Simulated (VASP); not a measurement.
# Re2C (P6_3/mmc) in VASP: further runs, part 2 of 2

VASP 6.6.1. Earlier steps stand in the parts before.

## (4) Single point, r2SCAN (10.48 Å³/atom)

This run uses another cell than the first one, of 10.48 Å³/atom.

File POSCAR:

```
Re2C
1.0
    2.7507626549      0.0000000000      0.0000000000
   -1.3753813275      2.3822303389      0.0000000000
    0.0000000000      0.0000000000      9.5922490024
Re C
4 2
Direct
    0.3333333333      0.6666666667      0.6079331831
    0.6666666667      0.3333333333      0.1079331831
    0.6666666667      0.3333333333      0.3920668169
    0.3333333333      0.6666666667      0.8920668169
    0.3333333333      0.6666666667      0.2500000000
    0.6666666667      0.3333333333      0.7500000000
```

File INCAR.step1:

```
PREC = Accurate ; ENCUT = 770
ISMEAR = 0 ; SIGMA = 0.1
LREAL = F ; LASPH = T
NELM = 120 ; NBANDS = 43
GGA = PE ; ALGO = Normal
EDIFF = 1E-5 ; LWAVE = T
LCHARG = F ; GGA_COMPAT = F
```

File INCAR.step2:

```
PREC = Accurate ; ENCUT = 770
EDIFF = 1E-6 ; ISMEAR = 0
SIGMA = 0.1 ; LREAL = F
LASPH = T ; NELM = 120
ALGO = Normal ; ISIF = 2
LWAVE = F ; LCHARG = T
METAGGA = R2SCAN ; LMIXTAU = T
LELF = T ; LVHAR = T
NBANDS = 43 ; ISTART = 1
GGA_COMPAT = F
```

File KPOINTS:

```
Automatic mesh
0
Gamma
  15 15 4
```

Potentials or basis: VASP PAW PBE potentials, release 64 (Re_sv_GW, C).

The run is started by

```sh
$ cat potpaw_PBE.64/Re_sv_GW/POTCAR potpaw_PBE.64/C/POTCAR > POTCAR
$ cp INCAR.step1 INCAR
$ mpirun -np 1 vasp_std > vasp.out
$ cp INCAR.step2 INCAR
$ mpirun -np 1 vasp_std > vasp.out
```

OUTCAR:

```text
PREC = Accurate
   ENCUT = 770
   EDIFF = 1E-6
   ISMEAR = 0
   LREAL = F
   LASPH = T
   NELM = 120
   ISIF = 2
   METAGGA = R2SCAN
   ISTART = 1

 ion  position               nearest neighbor table
   1  0.333  0.667  0.608-   6 2.09   6 2.09   6 2.09   3 2.61   3 2.61   3 2.61   4 2.73
   2  0.667  0.333  0.108-   5 2.09   5 2.09   5 2.09   4 2.61   4 2.61   4 2.61   3 2.73
   3  0.667  0.333  0.392-   5 2.09   5 2.09   5 2.09   1 2.61   1 2.61   1 2.61   2 2.73
   4  0.333  0.667  0.892-   6 2.09   6 2.09   6 2.09   2 2.61   2 2.61   2 2.61   1 2.73
   5  0.333  0.667  0.250-   2 2.09   3 2.09   2 2.09   3 2.09   2 2.09   3 2.09
   6  0.667  0.333  0.750-   1 2.09   4 2.09   1 2.09   4 2.09   1 2.09   4 2.09
[... 1315 lines left out ...]
  Total       19.1009136     19.1009136     19.1273221     -0.0000000      0.0000000      0.0000000
  in kB      486.8637128    486.8637128    487.5368404     -0.0000000      0.0000000      0.0000000
  external PRESSURE =     487.0880887 kB  Pullay stress =       0.0000000 kB

 VOLUME and BASIS-vectors are now :
 -----------------------------------------------------------------------------
  energy-cutoff  :      770.00
  volume of cell :       62.86
      direct lattice vectors                 reciprocal lattice vectors
     2.750762655  0.000000000  0.000000000     0.363535545  0.209887345  0.000000000
    -1.375381327  2.382230339  0.000000000     0.000000000  0.419774689  0.000000000
     0.000000000  0.000000000  9.592249002     0.000000000  0.000000000  0.104250838

 POSITION                                       TOTAL-FORCE (eV/Angst)
 -----------------------------------------------------------------------------------
     -0.00000      1.58815      5.83145         0.000000     -0.000000     -0.032754
      1.37538      0.79408      1.03532        -0.000000      0.000000     -0.032754
      1.37538      0.79408      3.76080        -0.000000     -0.000000      0.032754
     -0.00000      1.58815      8.55693         0.000000     -0.000000      0.032754
     -0.00000      1.58815      2.39806        -0.000000     -0.000000      0.000000
      1.37538      0.79408      7.19419         0.000000     -0.000000      0.000000
 -----------------------------------------------------------------------------------
    total drift:                               -0.000000      0.000000     -0.000000

  FREE ENERGIE OF THE ION-ELECTRON SYSTEM (eV)
  ---------------------------------------------------
  free  energy   TOTEN  =      -236.0031263642 eV

  energy  without entropy=     -235.9989950946  energy(sigma->0) =     -236.00106073
```

OSZICAR.step1:

```text
N       E                     dE             d eps       ncg     rms          rms(c)
DAV:   1     0.866731131457E+03    0.86673E+03   -0.57068E+04  6990   0.227E+03
DAV:   2    -0.240638714521E+02   -0.89080E+03   -0.86451E+03  8394   0.550E+02
DAV:   3    -0.828520612248E+02   -0.58788E+02   -0.57941E+02  8776   0.131E+02
DAV:   4    -0.838772596663E+02   -0.10252E+01   -0.10206E+01  8460   0.171E+01
DAV:   5    -0.838937481809E+02   -0.16489E-01   -0.16460E-01  8649   0.194E+00    0.180E+02
DAV:   6    -0.743988488456E+02    0.94949E+01   -0.45560E+01  7649   0.294E+01    0.129E+02
DAV:   7    -0.757446599065E+02   -0.13458E+01   -0.25868E+01  7334   0.257E+01    0.600E+01
DAV:   8    -0.738912352044E+02    0.18534E+01   -0.78121E+00  7269   0.149E+01    0.133E+01
DAV:   9    -0.739190624469E+02   -0.27827E-01   -0.50517E-01  8683   0.329E+00    0.106E+01
DAV:  10    -0.739170549296E+02    0.20075E-02   -0.83155E-03  8043   0.460E-01    0.102E+01
DAV:  11    -0.739133275744E+02    0.37274E-02   -0.23928E-02  7829   0.724E-01    0.523E+00
DAV:  12    -0.739166086369E+02   -0.32811E-02   -0.12355E-02  8232   0.574E-01    0.927E+00
DAV:  13    -0.739134504179E+02    0.31582E-02   -0.77163E-03  7771   0.352E-01    0.238E+00
DAV:  14    -0.739133049193E+02    0.14550E-03   -0.10687E-03  8734   0.138E-01    0.512E-02
DAV:  15    -0.739133000939E+02    0.48254E-05   -0.51367E-05  6568   0.295E-02
   1 F= -.73913300E+02 E0= -.73910951E+02  d E =-.469740E-02
```

Run time: 23 min. Hardware: 1 thread of AMD EPYC 9R45 (Zen 5), shared host; peak memory 0.46 GiB.

Results:

* Free energy: -236.0031 eV
* Pressure: 48.7 GPa
* Largest force: 0.033 eV/Å
* Band gap on the k mesh: zero (bands 34 and 35 overlap by 3.84 eV)

Forces on the atoms (eV/Å):
```
Re   0.000  0.000 -0.033
Re   0.000  0.000 -0.033
Re   0.000  0.000  0.033
Re   0.000  0.000  0.033
C    0.000  0.000  0.000
C    0.000  0.000  0.000
```

Caveat: the cell stands under pressure; the PAW data sets were made with another functional, which shifts forces and pressure a little; spin-orbit coupling is left out, which moves the levels of the heavy elements.

## (5) The runs side by side

```tsv
cell	gap on the mesh (eV)	pressure (GPa)	largest force (eV/Å)
a = 2.908, b = 2.908, c = 9.999 Å, angles 90.0, 90.0, 120.0°, 6 atoms, atomic positions A	none	-22.0	0.01
a = 2.846, b = 2.846, c = 9.844 Å, angles 90.0, 90.0, 120.0°, 6 atoms, atomic positions B	none	-0.4	0.02
a = 2.751, b = 2.751, c = 9.592 Å, angles 90.0, 90.0, 120.0°, 6 atoms, atomic positions C	none	48.7	0.03
```

Alike in all rows: task single point; level r2SCAN; potentials or basis VASP PAW PBE potentials, release 64 (Re_sv_GW, C); no spin polarisation; k mesh 15 × 15 × 4; cutoff (eV) 770; smearing gaussian 0.1 eV.

Caveats: the PAW data sets were made with another functional, which shifts forces and pressure a little; spin-orbit coupling is left out, which moves the levels of the heavy elements; the cell stands under tension (at least some runs); the cell stands under pressure (at least some runs).

Total energies depend on the potentials used, so only differences within one code and one set of settings carry meaning.
